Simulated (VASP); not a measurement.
# GaN (P6_3mc) in VASP: further runs

Aim: see how the results for GaN move with the level of theory and the settings. Levels: PBEsol, r2SCAN. Tasks: single point.

All numbers are computed with VASP 6.6.1; they aren't measurements. Logs are shortened: lines on timing, memory, paths and dates and some standing lists are left out, and cuts for length are marked.

**Measured values to compare with.**

“Studying electronic properties in GaN without electrical contacts using γ-γ vs e−-γ Perturbed Angular Correlations”, 2019, pmc:6823545 quotes, for a bulk crystal of GaN: band gap 3.503 ± 0.005 eV (direct).

The runs below are set against these values where they give the same quantity.

## (1) Starting point

The structure is hexagonal, space group P6_3mc (No. 186). The conventional cell has a = 3.180 Å, b = 3.180 Å, c = 5.166 Å, α = 90.00°, β = 90.00°, γ = 120.00°. Around Ga (site symmetry 3m) lie 4 N at 1.94 to 1.95 Å. N (site symmetry 3m) is surrounded by 4 Ga at 1.94 to 1.95 Å.

## (2) Single point, PBEsol

INCAR reads:

```
SYSTEM = GaN
PREC = Accurate
ENCUT = 520
EDIFF = 1E-7
ISMEAR = 0
SIGMA = 0.01
LREAL = .False.
LASPH = .True.
NELM = 80
ALGO = Normal
ISIF = 2
LWAVE = .False.
LCHARG = .True.
GGA = PS
LELF = .True.
LVHAR = .True.
NBANDS = 26
LUSENCCL = .False.
```

KPOINTS reads:

```
regular mesh
0
Gamma
  6 6 4
  0 0 0
```

POSCAR reads:

```
GaN
1.0
    3.1800000000      0.0000000000      0.0000000000
   -1.5900000000      2.7539607840      0.0000000000
    0.0000000000      0.0000000000      5.1660000000
Ga N
2 2
Direct
    0.3333333333      0.6666666667     -0.0010269074
    0.6666666667      0.3333333333      0.4989730926
    0.3333333333      0.6666666667      0.3760269074
    0.6666666667      0.3333333333      0.8760269074
```

Potentials or basis: VASP PAW PBE potentials, release 64 (Ga_d, N).

Command:

```sh
$ cat potpaw_PBE.64/Ga_d/POTCAR potpaw_PBE.64/N/POTCAR > POTCAR
$ mpirun -np 1 vasp_std > vasp.out
```

OUTCAR:

```text
SYSTEM = GaN
   PREC = Accurate
   ENCUT = 520
   EDIFF = 1E-7
   ISMEAR = 0
   LREAL = .False.
   LASPH = .True.
   NELM = 80
   ISIF = 2
   GGA = PS

 ion  position               nearest neighbor table
   1  0.333  0.667  0.999-   4 1.94   4 1.94   4 1.94   3 1.95
   2  0.667  0.333  0.499-   3 1.94   3 1.94   3 1.94   4 1.95
   3  0.333  0.667  0.376-   2 1.94   2 1.94   2 1.94   1 1.95
   4  0.667  0.333  0.876-   1 1.94   1 1.94   1 1.94   2 1.95

  LATTYP: Found a hexagonal cell.
 ALAT       =     3.1800000000
 C/A-ratio  =     1.6245283019

  Lattice vectors:

 A1 = (   3.1800000000,   0.0000000000,   0.0000000000)
 A2 = (  -1.5900000000,   2.7539607840,   0.0000000000)
 A3 = (   0.0000000000,   0.0000000000,   5.1660000000)

Analysis of symmetry for initial positions (statically):
=====================================================================
 Subroutine PRICEL returns:
 Original cell was already a primitive cell.

 Routine SETGRP: Setting up the symmetry group for a
 hexagonal supercell.

 Subroutine GETGRP returns: Found 12 space group operations
 (whereof  6 operations were pure point group operations)
 out of a pool of 24 trial point group operations.

The static configuration has the point symmetry C_3v.
 The point group associated with its full space group is C_6v.

Analysis of symmetry for dynamics (positions and initial velocities):
=====================================================================
 Subroutine PRICEL returns:
 Original cell was already a primitive cell.

 Routine SETGRP: Setting up the symmetry group for a
 hexagonal supercell.

 Subroutine GETGRP returns: Found 12 space group operations
 (whereof  6 operations were pure point group operations)
 out of a pool of 24 trial point group operations.

The dynamic configuration has the point symmetry C_3v.
 The point group associated with its full space group is C_6v.

 Subroutine INISYM returns: Found 12 space group operations
 (whereof  6 operations are pure point group operations),
 and found     1 'primitive' translations

----------------------------------------------------------------------------------------

                                     Primitive cell

  volume of cell :      45.2417

  direct lattice vectors                    reciprocal lattice vectors
     3.180000000  0.000000000  0.000000000     0.314465409  0.181556688 -0.000000000
    -1.590000000  2.753960784  0.000000000     0.000000000  0.363113377  0.000000000
     0.000000000  0.000000000  5.166000000     0.000000000 -0.000000000  0.193573364

  length of vectors
     3.180000000  3.180000000  5.166000000     0.363113377  0.363113377  0.193573364

  position of ions in fractional coordinates (direct lattice)
     0.333333333  0.666666667  0.998973093
     0.666666667  0.333333333  0.498973093
     0.333333333  0.666666667  0.376026907
     0.666666667  0.333333333  0.876026907

  ion indices of the primitive-cell ions
   primitive index   ion index
                 1           1
                 2           2
                 3           3
                 4           4

----------------------------------------------------------------------------------------

 KPOINTS: regular mesh

Automatic generation of k-mesh.
 Grid dimensions read from file:
 generate k-points for:    6    6    4

 Generating k-lattice:

  Cartesian coordinates                     Fractional coordinates (reciprocal lattice)
     0.052410901  0.030259448 -0.000000000     0.166666667  0.000000000  0.000000000
     0.000000000  0.060518896  0.000000000     0.000000000  0.166666667  0.000000000
     0.000000000 -0.000000000  0.048393341     0.000000000  0.000000000  0.250000000

  Length of vectors
     0.060518896  0.060518896  0.048393341

  Shift w.r.t. Gamma in fractional coordinates (k-lattice)
     0.000000000  0.000000000  0.000000000

 Subroutine IBZKPT returns following result:
 ===========================================

 Found     21 irreducible k-points:

 Following reciprocal coordinates:
            Coordinates               Weight
  0.000000  0.000000  0.000000      1.000000
  0.166667  0.000000  0.000000      6.000000
  0.333333  0.000000  0.000000      6.000000
  0.500000  0.000000  0.000000      3.000000
  0.166667  0.166667  0.000000      6.000000
  0.333333  0.166667  0.000000     12.000000
[... 13 lines left out ...]
  0.333333  0.166667  0.500000     12.000000
  0.333333  0.333333  0.500000      2.000000
   k-points           NKPTS =     21   k-points in BZ     NKDIM =     21   number of bands    NBANDS=     26
   number of dos      NEDOS =    301   number of ions     NIONS =      4
   total plane-waves  NPLWV =  23040
   dimension x,y,z NGX =    24 NGY =   24 NGZ =   40
   dimension x,y,z NGXF=    48 NGYF=   48 NGZF=   80
   ions per type =               2   2
   NGX,Y,Z   is equivalent  to a cutoff of  12.55, 12.55, 12.87 a.u.
   NGXF,Y,Z  is equivalent  to a cutoff of  25.09, 25.09, 25.74 a.u.
 SYSTEM =  GaN
   PREC   = accura    normal or accurate (medium, high low for compatibility)
   ISTART =      0    job   : 0-new  1-cont  2-samecut
   ICHARG =      2    charge: 1-file 2-atom 10-const
   ISPIN  =      1    spin polarized calculation?
   LNONCOLLINEAR =      F non collinear calculations
   LSORBIT =      F    spin-orbit coupling
   LASPH  =      T    aspherical Exc in radial PAW
   ENCUT  =  520.0 eV  38.22 Ry    6.18 a.u.   5.91  5.91  9.61*2*pi/ulx,y,z
   NELM   =     80;   NELMIN=  2; NELMDL= -5     # of ELM steps
   EDIFF  = 0.1E-06   stopping-criterion for ELM
   LREAL  =      F    real-space projection
   EDIFFG = 0.1E-05   stopping-criterion for IOM
   NSW    =      0    number of steps for IOM
   IBRION =     -1    ionic relax: 0-MD 1-quasi-New 2-CG
   NFREE  =      0    steps in history (QN), initial steepest desc. (CG)
   ISIF   =      2    stress and relaxation
   ISYM   =      2    0-nonsym 1-usesym 2-fastsym
   POTIM  = 0.5000    time-step for ionic-motion
   TEBEG  =    0.0;   TEEND  =   0.0 temperature during run
   PSTRESS=    0.0 pullay stress
   NELECT =      36.0000    total number of electrons
   NUPDOWN=      -1.0000    fix difference up-down
   EMIN   =  10.00;   EMAX   =-10.00  energy-range for DOS
   EFERMI =   0.00;   METHOD = LEGACY
   ISMEAR =     0;   SIGMA  =   0.01  broadening in eV -4-tet -1-fermi 0-gaus
   EFERMI_NEDOS =   21; number of points for ismear=-14 and -15
   IALGO  =     38    algorithm
   IMIX   =      4    mixing-type and parameters
     AMIX     =   0.40;   BMIX     =  1.00
     AMIX_MAG =   1.60;   BMIX_MAG =  1.00
  volume/ion in A,a.u.               =      11.31        76.33
  Fermi-wavevector in a.u.,A,eV,Ry     =   1.517036  2.866782 31.312427  2.301398
  Thomas-Fermi vector in A             =   2.626345
   LORBIT       =      0    0 simple, 1 ext, 2 COOP (PROOUT), +10 PAW based schemes
   GGA     = PS    functional components
   LHFCALC =     F    Hartree Fock is set to
   AEXX    =    0.0000 exact exchange contribution
   IVDW    =     0    specifies the selected vdW correction
   LEPSILON=     F    determine dielectric tensor
   LRPA    =     F    only Hartree local field effects (RPA)
 non-spin polarized calculation
 Gauss-broadening in eV      SIGMA  =   0.01
  energy-cutoff  :      520.00
  volume of cell :       45.24
 maximum number of plane-waves:      1236
 NGX is ok and might be reduce to    24
   NGX = 11   NGY = 11   NGZ = 19

 number of electron      36.0000002 magnetization

 Free energy of the ion-electron system (eV)
  ---------------------------------------------------
  ext. energy  EPLUGINS =         0.00000000
  ---------------------------------------------------
  free energy    TOTEN  =       -26.26309988 eV

  energy without entropy =      -26.26309988  energy(sigma->0) =      -26.26309988

 E-fermi :   5.3406     XC(G=0): -11.9566

 val. band max:        5.2923555923   @ k =   0.0000   0.0000   0.0000
 cond. band min:       7.2310469397   @ k =   0.0000   0.0000   0.0000
 fundamental gap:      1.9386913473
 Fermi energy:         5.3406009956

 k-point     1 :       0.0000    0.0000    0.0000
  band No.  band energies     occupation
      1     -10.7672      2.00000
      2      -9.7790      2.00000
      3      -8.1134      2.00000
      4      -8.0980      2.00000
      5      -8.0980      2.00000
      6      -8.0337      2.00000
[... 18 lines left out ...]
     25      16.9718      0.00000
     26      16.9719      0.00000

 k-point     2 :       0.1667    0.0000    0.0000
  band No.  band energies     occupation
      1     -10.5002      2.00000
      2      -9.7129      2.00000
      3      -8.0825      2.00000
      4      -8.0620      2.00000
      5      -8.0200      2.00000
      6      -7.9882      2.00000
[... 18 lines left out ...]
     25      16.6530      0.00000
     26      17.4968      0.00000

 k-point     3 :       0.3333    0.0000    0.0000
  band No.  band energies     occupation
      1      -9.9971      2.00000
      2      -9.6228      2.00000
      3      -8.0441      2.00000
      4      -8.0239      2.00000
      5      -7.9406      2.00000
      6      -7.8759      2.00000
[... 18 lines left out ...]
     25      16.7971      0.00000
     26      18.4774      0.00000

 k-point     4 :       0.5000    0.0000    0.0000
  band No.  band energies     occupation
      1      -9.7933      2.00000
      2      -9.5989      2.00000
      3      -8.0485      2.00000
      4      -8.0216      2.00000
      5      -7.9215      2.00000
      6      -7.8777      2.00000
[... 18 lines left out ...]
     25      17.6360      0.00000
     26      18.6276      0.00000

 k-point     5 :       0.1667    0.1667    0.0000
  band No.  band energies     occupation
      1     -10.1134      2.00000
      2      -9.6404      2.00000
      3      -8.0496      2.00000
      4      -8.0237      2.00000
      5      -7.9547      2.00000
      6      -7.9307      2.00000
[... 18 lines left out ...]
     25      16.3117      0.00000
     26      18.6290      0.00000

 k-point     6 :       0.3333    0.1667    0.0000
  band No.  band energies     occupation
      1      -9.7832      2.00000
      2      -9.6042      2.00000
      3      -8.0716      2.00000
      4      -7.9840      2.00000
      5      -7.8912      2.00000
      6      -7.8766      2.00000
[... 340 lines left out ...]
 k-point    18 :       0.5000    0.0000    0.5000
  band No.  band energies     occupation
      1      -9.6408      2.00000
      2      -9.6408      2.00000
      3      -8.0515      2.00000
      4      -8.0515      2.00000
      5      -7.9191      2.00000
      6      -7.9191      2.00000
[... 18 lines left out ...]
     25      17.5084      0.00000
     26      17.5084      0.00000

 k-point    19 :       0.1667    0.1667    0.5000
  band No.  band energies     occupation
      1      -9.7879      2.00000
      2      -9.7879      2.00000
      3      -8.0100      2.00000
      4      -8.0100      2.00000
      5      -7.9837      2.00000
      6      -7.9837      2.00000
[... 18 lines left out ...]
     25      17.0087      0.00000
     26      17.0087      0.00000

 k-point    20 :       0.3333    0.1667    0.5000
  band No.  band energies     occupation
      1      -9.6363      2.00000
      2      -9.6363      2.00000
      3      -8.0143      2.00000
      4      -8.0143      2.00000
      5      -7.9401      2.00000
      6      -7.9401      2.00000
[... 18 lines left out ...]
     25      17.6789      0.00000
     26      17.6789      0.00000

 k-point    21 :       0.3333    0.3333    0.5000
  band No.  band energies     occupation
      1      -9.5951      2.00000
      2      -9.5951      2.00000
      3      -7.9758      2.00000
      4      -7.9758      2.00000
      5      -7.9569      2.00000
      6      -7.9569      2.00000
[... 18 lines left out ...]
     25      19.1871      0.00000
     26      19.1962      0.00000

------------------------ aborting loop because EDIFF is reached ----------------------------------------

  FORCE on cell =-STRESS in cart. coord.  units (eV):
  Direction    XX          YY          ZZ          XY          YZ          ZX
  --------------------------------------------------------------------------------------
  -------------------------------------------------------------------------------------
  Total        0.1431550      0.1431550      0.3849197      0.0000000      0.0000000     -0.0000000
  in kB        5.0696495      5.0696495     13.6314299      0.0000000      0.0000000     -0.0000000
  external PRESSURE =       7.9235763 kB  Pullay stress =       0.0000000 kB

 VOLUME and BASIS-vectors are now :
 -----------------------------------------------------------------------------
  energy-cutoff  :      520.00
  volume of cell :       45.24
      direct lattice vectors                 reciprocal lattice vectors
     3.180000000  0.000000000  0.000000000     0.314465409  0.181556688 -0.000000000
    -1.590000000  2.753960784  0.000000000     0.000000000  0.363113377  0.000000000
     0.000000000  0.000000000  5.166000000     0.000000000 -0.000000000  0.193573364

 POSITION                                       TOTAL-FORCE (eV/Angst)
 -----------------------------------------------------------------------------------
     -0.00000      1.83597      5.16069        -0.000000     -0.000000     -0.002782
      1.59000      0.91799      2.57769         0.000000      0.000000     -0.002782
     -0.00000      1.83597      1.94256        -0.000000      0.000000      0.002782
      1.59000      0.91799      4.52556         0.000000     -0.000000      0.002782
 -----------------------------------------------------------------------------------
    total drift:                               -0.000001     -0.000001     -0.000215

  FREE ENERGIE OF THE ION-ELECTRON SYSTEM (eV)
  ---------------------------------------------------
  free  energy   TOTEN  =       -26.2630998816 eV

  energy  without entropy=      -26.2630998816  energy(sigma->0) =      -26.26309988
```

Run time: 80 s. Hardware: 1 × NVIDIA H100 80GB with 1 thread of Intel Xeon Platinum 8481C at 2.70GHz (Sapphire Rapids), shared host; peak memory 1.2 GiB.

Results:

- Free energy: -26.2631 eV
- Pressure: 0.8 GPa
- Band gap on the k mesh: 1.94 eV, direct

Forces on the atoms (eV/Å):
```
Ga   0.000  0.000 -0.003
Ga   0.000  0.000 -0.003
N    0.000  0.000  0.003
N    0.000  0.000  0.003
```

Caveat: the PAW data sets were made with another functional, which shifts forces and pressure a little.

[end of part 1 of 2]
